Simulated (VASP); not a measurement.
## LaNi2Ge2: structure and properties in VASP

What structure and properties does LDA + U give LaNi2Ge2, and how near are they to the measured ones? The steps: magnetic order: ferromagnetic, magnetic order: antiferromagnetic within the cell, magnetic order: antiferromagnetic, q = (0, 0, 1/2), magnetic order: antiferromagnetic, q = (1/2, 1/2, 1/2), magnetic order: antiferromagnetic, q = (1/2, 0, 0), the orders side by side, relaxing cell and atoms (LDA + U), second relaxation, density, ELF and potential (LDA + U), band structure (LDA + U), total and projected DOS (LDA + U), vibrations at Γ (LDA + U) and electric field gradients (LDA + U). The start is a computed cell from the Materials Project.

Main program and level: VASP 6.6.1; LDA, DFT+U (Ni d 5 eV), spin-polarised from a ferromagnetic start; plane waves and PAW (La, Ni, Ge_d), in the first sound run; inputs show where later runs differ.

Experimental background.

“Structural, Thermal, Magnetic and Electronic Transport Properties of the LaNi2(Ge1-xPx)2 System” (2011, arxiv:1112.1864) reports for LaNi2Ge2, ThCr2Si2-type body-centred tetragonal, by powder XRD, Rietveld (polycrystalline, arc-melted, 300 K): lattice constant a 4.18586 ± 4e-05 Å; lattice constant c 9.9042 ± 0.0001 Å.

## (1) Set-up

The structure is tetragonal, space group I4/mmm (No. 139). Conventional cell: a = 4.184 Å, b = 4.184 Å, c = 9.882 Å, α = 90.00°, β = 90.00°, γ = 90.00°. Nearest to La lie 8 Ni at 3.24 Å and 10 Ge at 3.25 to 3.59 Å. Nearest to Ni lie 4 Ge at 2.37 Å and 4 Ni at 2.96 Å and 4 La at 3.24 Å. Nearest to Ge lie 4 Ni at 2.37 Å and 1 Ge at 2.70 Å and 5 La at 3.25 to 3.59 Å. Farther neighbours are not listed.

Structure file:

```
La Ni Ge
1.0
    -4.18433    0.00000    0.00000
     0.00000    4.18433    0.00000
     2.09217   -2.09217   -4.94078
La Ni Ge
1 2 2
Cartesian
  0.0000 0.0000 0.0000
  0.0000 2.0922 -2.4704
  -2.0922 0.0000 -2.4704
  0.0000 0.0000 -3.5909
  -2.0922 2.0922 -1.3499
```

## (2) Magnetic order: ferromagnetic

The properties of a magnet depend on its order, so a few collinear patterns are compared first on the cell as listed, beginning with all moments parallel. LDA, the lowest rung, knows the local density alone. A Hubbard U penalises fractional filling of the localised shell, which semilocal functionals favour.

INCAR

```
SYSTEM = LaNi2Ge2
PREC = Accurate
ENCUT = 410
EDIFF = 1E-06
NELM = 150
ISMEAR = 1
SIGMA = 0.2
LREAL = .FALSE.
ALGO = Normal
GGA = CA
NBANDS = 41
ISPIN = 2
MAGMOM = 0 1 1 0 0
LDAU = .TRUE.
LDAUTYPE = 2
LDAUL = -1 2 -1
LDAUU = 0 5 0
LDAUJ = 0 0 0
LDAUPRINT = 1
LASPH = .TRUE.
LMAXMIX = 6
AMIX = 0.2
BMIX = 1E-04
AMIX_MAG = 0.8
BMIX_MAG = 1E-04
LORBIT = 11
LWAVE = .FALSE.
LCHARG = .FALSE.
KPAR = 8
ISIF = 2
```

POSCAR

```
LaNi2Ge2
1.0
   -4.1843345142      0.0000000000      0.0000000000
    0.0000000000      4.1843345142      0.0000000000
    2.0921672571     -2.0921672571     -4.9407751216
La Ni Ge
1 2 2
Direct
    0.0000000000      0.0000000000      0.0000000000
    0.2500000000      0.7500000000      0.5000000000
    0.7500000000      0.2500000000      0.5000000000
    0.3633941200      0.3633941200      0.7267882400
    0.6366058800      0.6366058800      0.2732117600
```

KPOINTS

```
Automatic mesh
0
Gamma
6 6 6
0 0 0
```

Potentials, in the order of the species: La, Ni and Ge_d (LDA family, release 64).

Command:

```console
mpirun -np 8 vasp_std
```

Output:

```text
[banner, memory and clock lines left out]
running    8 mpi-ranks, on    1 nodes
 distrk:  each k-point on    1 cores,    8 groups
 distr:  one band on    1 cores,    1 groups

 POSCAR found type information on POSCAR LaNiGe
 POSCAR found :  3 types and       5 ions
|                                                                             |
|           W    W    AA    RRRRR   N    N  II  N    N   GGGG   !!!           |
|           W    W   A  A   R    R  NN   N  II  NN   N  G    G  !!!           |
|           W    W  A    A  R    R  N N  N  II  N N  N  G       !!!           |
|           W WW W  AAAAAA  RRRRR   N  N N  II  N  N N  G  GGG   !            |
|           WW  WW  A    A  R   R   N   NN  II  N   NN  G    G                |
|           W    W  A    A  R    R  N    N  II  N    N   GGGG   !!!           |
|                                                                             |
|     For optimal performance we recommend to set                             |
|       NCORE = 2 up to number-of-cores-per-socket                            |
|     NCORE specifies how many cores store one orbital (NPAR=cpu/NCORE).      |
|     This setting can greatly improve the performance of VASP for DFT.       |
|     The default, NCORE=1 might be grossly inefficient on modern             |
|     multi-core architectures or massively parallel machines. Do your        |
|     Unfortunately you need to use the default for GW and RPA                |
|     calculations (for HF NCORE is supported but not extensively tested      |
|     yet).                                                                   |
|                                                                             |

 LDA part: xc-table for (Slater(with rela. corr.)+CA(PZ))
 , standard interpolation
 POSCAR, INCAR and KPOINTS ok, starting setup
 FFT: planning ... GRIDC
 FFT: planning ... GRID_SOFT
 FFT: planning ... GRID
 WAVECAR not read
 entering main loop
       N       E                     dE             d eps       ncg     rms          rms(c)
DAV:   1     0.505552785518E+03    0.50555E+03   -0.21051E+04  5664   0.278E+03
DAV:   2     0.773830543558E+02   -0.42817E+03   -0.38481E+03  4968   0.568E+02
DAV:   3    -0.206840226161E+02   -0.98067E+02   -0.93656E+02  4970   0.204E+02
DAV:   4    -0.273906699372E+02   -0.67066E+01   -0.65750E+01  7635   0.598E+01
DAV:   5    -0.278034192766E+02   -0.41275E+00   -0.41137E+00  8197   0.136E+01    0.136E+01
DAV:   6    -0.276215212003E+02    0.18190E+00   -0.13343E+01  7560   0.381E+01    0.111E+01
DAV:   7    -0.267673691563E+02    0.85415E+00   -0.30960E+00  6686   0.198E+01    0.531E+00
DAV:   8    -0.268406990250E+02   -0.73330E-01   -0.20163E+00  7621   0.116E+01    0.398E+00
DAV:   9    -0.267513692906E+02    0.89330E-01   -0.63492E-01  7263   0.692E+00    0.122E+00
DAV:  10    -0.267396295602E+02    0.11740E-01   -0.10391E-01  7814   0.228E+00    0.767E-01
DAV:  11    -0.267406878247E+02   -0.10583E-02   -0.33073E-02  6997   0.156E+00    0.452E-01
DAV:  12    -0.267410780609E+02   -0.39024E-03   -0.49281E-03  7898   0.722E-01    0.249E-01
DAV:  13    -0.267422293065E+02   -0.11512E-02   -0.25419E-03  7373   0.507E-01    0.141E-01
DAV:  14    -0.267423297812E+02   -0.10047E-03   -0.17417E-03  6969   0.355E-01    0.623E-02
DAV:  15    -0.267423772932E+02   -0.47512E-04   -0.41802E-04  6505   0.177E-01    0.390E-02
DAV:  16    -0.267423936158E+02   -0.16323E-04   -0.45523E-05  7199   0.516E-02    0.263E-02
DAV:  17    -0.267424057404E+02   -0.12125E-04   -0.14860E-05  7881   0.365E-02    0.146E-02
DAV:  18    -0.267424129096E+02   -0.71692E-05   -0.15167E-05  6707   0.352E-02    0.409E-03
DAV:  19    -0.267424141065E+02   -0.11969E-05   -0.58016E-06  4400   0.155E-02    0.227E-03
DAV:  20    -0.267424142501E+02   -0.14355E-06   -0.70181E-07  2961   0.706E-03
   1 F= -.26742414E+02 E0= -.26742562E+02  d E =0.442400E-03  mag=    -0.0004
```

Elapsed: 74 s, on 8 MPI ranks of AMD EPYC 7R43, shared host; peak memory 2 GiB; 9.5 min of CPU time.

The logs omit lines about the potential files and the build; timing stands in the text.

OUTCAR, selected parts (step 2):

```text
ion  position               nearest neighbor table
   1  0.000  0.000  0.000-   3 3.24   2 3.24   2 3.24   3 3.24   2 3.24   3 3.24   3 3.24   2 3.24
                             5 3.25   4 3.25   5 3.25   4 3.25   5 3.25   4 3.25   5 3.25   4 3.25
   2  0.250  0.750  0.500-   4 2.37   5 2.37   4 2.37   5 2.37   3 2.96   3 2.96   3 2.96   3 2.96
                             1 3.24   1 3.24   1 3.24   1 3.24
   3  0.750  0.250  0.500-   4 2.37   5 2.37   4 2.37   5 2.37   2 2.96   2 2.96   2 2.96   2 2.96
                             1 3.24   1 3.24   1 3.24   1 3.24
   4  0.363  0.363  0.727-   2 2.37   3 2.37   2 2.37   3 2.37   5 2.70   1 3.25   1 3.25   1 3.25
                             1 3.25
   5  0.637  0.637  0.273-   2 2.37   3 2.37   2 2.37   3 2.37   4 2.70   1 3.25   1 3.25   1 3.25
                             1 3.25

  LATTYP: Found a body centered tetragonal cell.
 ALAT       =     4.1843345142
 C/A-ratio  =     2.3615583815

 Subroutine GETGRP returns: Found 16 space group operations
 (whereof 16 operations were pure point group operations)

The static configuration has the point symmetry D_4h.

 Found     30 irreducible k-points:

   k-points           NKPTS =     30   k-points in BZ     NKDIM =     30   number of bands    NBANDS=     41

   dimension x,y,z NGX =    28 NGY =   28 NGZ =   40
   dimension x,y,z NGXF=    56 NGYF=   56 NGZF=   80

   ENCUT  =  410.0 eV  30.13 Ry    5.49 a.u.   6.91  6.91  9.51*2*pi/ulx,y,z

   NELECT =      59.0000    total number of electrons

 k-points in reciprocal lattice and weights: Automatic mesh
   0.00000000  0.00000000  0.00000000       0.005
   0.16666667  0.00000000  0.00000000       0.037
   0.33333333  0.00000000 -0.00000000       0.037
   0.50000000  0.00000000 -0.00000000       0.019
   0.16666667  0.16666667  0.00000000       0.037
   0.33333333  0.16666667 -0.00000000       0.074
   0.50000000  0.16666667  0.00000000       0.074
  -0.33333333  0.16666667  0.00000000       0.074
  -0.16666667  0.16666667  0.00000000       0.019
[...]
0.16666667  0.16666667  0.33333333       0.019
   0.00000000  0.00000000  0.50000000       0.005

atom =   2  type =  2  l = 2

 onsite density matrix

spin component  1

  0.8978 -0.0000 -0.0000 -0.0000  0.0000
 -0.0000  0.8690 -0.0000  0.0000  0.0000
 -0.0000 -0.0000  0.8720  0.0000 -0.0000
 -0.0000  0.0000  0.0000  0.8690  0.0000
  0.0000  0.0000 -0.0000  0.0000  0.8622

spin component  2

  0.8979 -0.0000 -0.0000 -0.0000  0.0000
 -0.0000  0.8691 -0.0000  0.0000  0.0000
 -0.0000 -0.0000  0.8721  0.0000 -0.0000
 -0.0000  0.0000  0.0000  0.8691  0.0000
  0.0000  0.0000 -0.0000  0.0000  0.8622

 occupancies and eigenvectors

  o =  0.8622  v =  0.0000 -0.0000 -0.0000 -0.0000  1.0000  0.0000  0.0000  0.0000  0.0000  0.0000      0.0000  0.0000  0.0000  0.0000  0.0000  0.0000  0.0000  0.0000  0.0000  0.0000
  o =  0.8622  v =  0.0000  0.0000  0.0000  0.0000  0.0000  0.0000  0.0000  0.0000 -0.0000  1.0000      0.0000  0.0000  0.0000  0.0000  0.0000  0.0000  0.0000  0.0000  0.0000  0.0000
  o =  0.8690  v =  0.0000  0.8433  0.0000 -0.5375 -0.0000  0.0000  0.0000  0.0000  0.0000  0.0000      0.0000  0.0000  0.0000  0.0000  0.0000  0.0000  0.0000  0.0000  0.0000  0.0000
  o =  0.8690  v =  0.0000 -0.5375 -0.0000 -0.8433 -0.0000  0.0000  0.0000  0.0000  0.0000  0.0000      0.0000  0.0000  0.0000  0.0000  0.0000  0.0000  0.0000  0.0000  0.0000  0.0000
  o =  0.8691  v =  0.0000  0.0000  0.0000  0.0000  0.0000  0.0000 -0.4066 -0.0000 -0.9136  0.0000      0.0000  0.0000  0.0000  0.0000  0.0000  0.0000  0.0000  0.0000  0.0000  0.0000
  o =  0.8691  v =  0.0000  0.0000  0.0000  0.0000  0.0000  0.0000  0.9136 -0.0000 -0.4066 -0.0000      0.0000  0.0000  0.0000  0.0000  0.0000  0.0000  0.0000  0.0000  0.0000  0.0000
  o =  0.8720  v =  0.0000 -0.0000  1.0000  0.0000  0.0000  0.0000  0.0000  0.0000  0.0000  0.0000      0.0000  0.0000  0.0000  0.0000  0.0000  0.0000  0.0000  0.0000  0.0000  0.0000
  o =  0.8721  v =  0.0000  0.0000  0.0000  0.0000  0.0000  0.0000  0.0000  1.0000 -0.0000 -0.0000      0.0000  0.0000  0.0000  0.0000  0.0000  0.0000  0.0000  0.0000  0.0000  0.0000
  o =  0.8978  v =  1.0000  0.0000  0.0000  0.0000  0.0000  0.0000  0.0000  0.0000  0.0000  0.0000      0.0000  0.0000  0.0000  0.0000  0.0000  0.0000  0.0000  0.0000  0.0000  0.0000
  o =  0.8979  v =  0.0000  0.0000  0.0000  0.0000  0.0000  1.0000  0.0000  0.0000  0.0000  0.0000      0.0000  0.0000  0.0000  0.0000  0.0000  0.0000  0.0000  0.0000  0.0000  0.0000

atom =   3  type =  2  l = 2

 onsite density matrix

spin component  1

  0.8978  0.0000 -0.0000 -0.0000 -0.0000
  0.0000  0.8690 -0.0000  0.0000  0.0000
 -0.0000 -0.0000  0.8720  0.0000  0.0000
 -0.0000  0.0000  0.0000  0.8690  0.0000
 -0.0000  0.0000  0.0000  0.0000  0.8622

spin component  2

  0.8979  0.0000 -0.0000 -0.0000 -0.0000
  0.0000  0.8691 -0.0000  0.0000  0.0000
 -0.0000 -0.0000  0.8721  0.0000  0.0000
 -0.0000  0.0000  0.0000  0.8691  0.0000
 -0.0000  0.0000  0.0000  0.0000  0.8622

 occupancies and eigenvectors

  o =  0.8622  v =  0.0000  0.0000 -0.0000 -0.0000 -1.0000  0.0000  0.0000  0.0000  0.0000  0.0000      0.0000  0.0000  0.0000  0.0000  0.0000  0.0000  0.0000  0.0000  0.0000  0.0000
  o =  0.8622  v =  0.0000  0.0000  0.0000  0.0000  0.0000  0.0000 -0.0000  0.0000  0.0000  1.0000      0.0000  0.0000  0.0000  0.0000  0.0000  0.0000  0.0000  0.0000  0.0000  0.0000
  o =  0.8690  v =  0.0000  0.2110 -0.0000  0.9775 -0.0000  0.0000  0.0000  0.0000  0.0000  0.0000      0.0000  0.0000  0.0000  0.0000  0.0000  0.0000  0.0000  0.0000  0.0000  0.0000
  o =  0.8690  v =  0.0000 -0.9775 -0.0000  0.2110 -0.0000  0.0000  0.0000  0.0000  0.0000  0.0000      0.0000  0.0000  0.0000  0.0000  0.0000  0.0000  0.0000  0.0000  0.0000  0.0000
  o =  0.8691  v =  0.0000  0.0000  0.0000  0.0000  0.0000  0.0000 -0.9327  0.0000  0.3607 -0.0000      0.0000  0.0000  0.0000  0.0000  0.0000  0.0000  0.0000  0.0000  0.0000  0.0000
  o =  0.8691  v =  0.0000  0.0000  0.0000  0.0000  0.0000  0.0000  0.3607 -0.0000  0.9327  0.0000      0.0000  0.0000  0.0000  0.0000  0.0000  0.0000  0.0000  0.0000  0.0000  0.0000
  o =  0.8720  v =  0.0000 -0.0000 -1.0000 -0.0000  0.0000  0.0000  0.0000  0.0000  0.0000  0.0000      0.0000  0.0000  0.0000  0.0000  0.0000  0.0000  0.0000  0.0000  0.0000  0.0000
  o =  0.8721  v =  0.0000  0.0000  0.0000  0.0000  0.0000  0.0000  0.0000  1.0000  0.0000 -0.0000      0.0000  0.0000  0.0000  0.0000  0.0000  0.0000  0.0000  0.0000  0.0000  0.0000
  o =  0.8978  v =  1.0000  0.0000  0.0000  0.0000  0.0000  0.0000  0.0000  0.0000  0.0000  0.0000      0.0000  0.0000  0.0000  0.0000  0.0000  0.0000  0.0000  0.0000  0.0000  0.0000
  o =  0.8979  v =  0.0000  0.0000  0.0000  0.0000  0.0000  1.0000  0.0000  0.0000  0.0000  0.0000      0.0000  0.0000  0.0000  0.0000  0.0000  0.0000  0.0000  0.0000  0.0000  0.0000

 average (electrostatic) potential at core
       1 -95.6296       2 -81.3915       3 -81.3915       4 -71.3032       5 -71.3032

 E-fermi :   8.0097

 spin component 1
 k-point     1 :       0.0000    0.0000    0.0000
  band No.  band energies     occupation
    ...
     26       6.6077      1.00000
     27       6.7387      1.00000
     28       6.7387      1.00000
     29       6.7588      1.00000
     30       7.8039      1.02791
     31       9.4307     -0.00000
     32       9.4307     -0.00000
     33       9.9247     -0.00000
     34      10.3984     -0.00000
     35      10.5083     -0.00000
    ...

 k-point     2 :       0.1667    0.0000    0.0000
  band No.  band energies     occupation
    ...
     26       6.3076      1.00000
     27       6.5046      1.00000
     28       6.7227      1.00000
     29       7.4352      1.00019
     30       7.7724      1.03522
     31       9.0677     -0.00000
     32       9.4042     -0.00000
     33      10.1762     -0.00000
     34      10.4066     -0.00000
     35      10.4879     -0.00000
    ...

 k-point     3 :       0.3333    0.0000   -0.0000
  band No.  band energies     occupation
    ...
     25       6.0050      1.00000
     26       6.0656      1.00000
     27       6.2780      1.00000
     28       6.7815      1.00000
     29       7.9301      0.80912
     30       8.1435      0.05141
     31       9.0129     -0.00000
     32       9.8970     -0.00000
     33      10.1426     -0.00000
     34      10.4323     -0.00000
    ...

 k-point     4 :       0.5000    0.0000   -0.0000
  band No.  band energies     occupation
    ...
     25       5.8759      1.00000
     26       5.9509      1.00000
     27       6.2651      1.00000
     28       6.6841      1.00000
     29       7.8867      0.92679
     30       9.2257     -0.00000
     31       9.3304     -0.00000
     32       9.5407     -0.00000
     33      10.1825     -0.00000
     34      10.4225     -0.00000
    ...

 k-point     5 :       0.1667    0.1667    0.0000
  band No.  band energies     occupation
    ...
     25       6.1762      1.00000
     26       6.2452      1.00000
     27       6.8640      1.00000
     28       6.9973      1.00000
     29       7.1796      1.00000
     30       8.0156      0.47541
     31       8.7007     -0.00001
     32       9.8973     -0.00000
     33      10.3057     -0.00000
     34      10.3693     -0.00000
    ...

 k-point     6 :       0.3333    0.1667   -0.0000
  band No.  band energies     occupation
    ...
     25       6.0462      1.00000
     26       6.1166      1.00000
     27       6.2640      1.00000
     28       7.0260      1.00000
     29       7.6269      1.01044
     30       8.2733     -0.03429
     31       8.7223     -0.00000
     32       9.9058     -0.00000
     33      10.1080     -0.00000
     34      10.3442     -0.00000
    ...

  Total       -4.8012199     -4.8012199     -5.3706798      0.0000000      0.0000000     -0.0000000
  in kB      -88.9230394    -88.9230394    -99.4699644      0.0000000      0.0000000     -0.0000000
  external PRESSURE =     -92.4386811 kB  Pullay stress =       0.0000000 kB

  energy-cutoff  :      410.00
  volume of cell :       86.51
      direct lattice vectors                 reciprocal lattice vectors
    -4.184334514  0.000000000  0.000000000    -0.238986629  0.000000000 -0.101198696
     0.000000000  4.184334514  0.000000000     0.000000000  0.238986629 -0.101198696
     2.092167257 -2.092167257 -4.940775122     0.000000000  0.000000000 -0.202397392

 POSITION                                       TOTAL-FORCE (eV/Angst)
 -----------------------------------------------------------------------------------
      0.00000      0.00000      0.00000         0.000000      0.000000      0.000000
      0.00000      2.09217     -2.47039        -0.000000     -0.000000      0.000000
     -2.09217      0.00000     -2.47039        -0.000000      0.000000      0.000000
     -0.00000      0.00000     -3.59090         0.000000     -0.000000      0.459333
     -2.09217      2.09217     -1.34988        -0.000000      0.000000     -0.459333
 -----------------------------------------------------------------------------------
    total drift:                               -0.000000     -0.000000      0.000000

  FREE ENERGIE OF THE ION-ELECTRON SYSTEM (eV)
  ---------------------------------------------------
  free  energy   TOTEN  =       -26.7424142501 eV

  energy  without entropy=      -26.7428566500  energy(sigma->0) =      -26.74256172

 total charge
# of ion       s       p       d       f       tot
--------------------------------------------------
    1        2.033   5.652   0.716   0.127   8.529
    2        0.442   0.434   8.706   0.000   9.583
    3        0.442   0.434   8.706   0.000   9.583
    4        1.138   1.251  10.049   0.000  12.439
    5        1.138   1.251  10.049   0.000  12.439
--------------------------------------------------
tot          5.194   9.023  38.228   0.127  52.571

 magnetization (x)
# of ion       s       p       d       f       tot
--------------------------------------------------
    1       -0.000  -0.000  -0.000   0.000  -0.000
    2       -0.000  -0.000  -0.000   0.000  -0.000
    3       -0.000  -0.000  -0.000   0.000  -0.000
    4       -0.000  -0.000   0.000   0.000  -0.000
    5       -0.000  -0.000   0.000   0.000  -0.000
--------------------------------------------------
tot         -0.000  -0.000  -0.000   0.000  -0.000

[... 6 further parts left out ...]
```

The k-mesh is coarse for a metal. A U on the itinerant d states of such a compound is hard to justify; it moves the bands at the Fermi level. At this level the cell is under a tension of 9.2 GPa, so at these settings it is away from equilibrium.

This step gave:

* SCF cycles: 20
* electrons: 59
* bands: 41
* irreducible k-points: 30
* symmetry operations: 16
* free energy (TOTEN): -26.74 eV
* energy at zero smearing: -26.74 eV
* Fermi energy: 8.010 eV
* pressure: -9.244 GPa
* metallic: yes

The spin moment in the PAW sphere vanishes on all atoms.

Force by atom:

| atom | x (eV/Å) | y (eV/Å) | z (eV/Å) | size |
| --- | --- | --- | --- | --- |
| La1 | 0.000 | 0.000 | 0.000 | 0.000 |
| Ni2 | 0.000 | 0.000 | 0.000 | 0.000 |
| Ni3 | 0.000 | 0.000 | 0.000 | 0.000 |
| Ge4 | 0.000 | 0.000 | 0.459 | 0.459 |
| Ge5 | 0.000 | 0.000 | -0.459 | 0.459 |

The moments fall under 0.1 μB, and the mesh shows no gap.

(Continued in part 2 of 12.)

[Lines on the potential files, build, host, timing and source positions are cut from VASP's logs without a mark.]

[Logs are printed without paths, hosts, clocks, repeated set-up lines and the standing remarks that a program may print on its own settings, such as how far it seeks lower states.]

[Hosts, paths, dates, database ids (printed as entryN), source tags and the programs' standing remarks are cut or masked in the printed files.]

[A measured line is paired with the nearest computed mode of its activity, which favours agreement.]

[In band tables of VASP the shares of atoms and orbitals are scaled to a sum of 1 inside the atoms' spheres.]
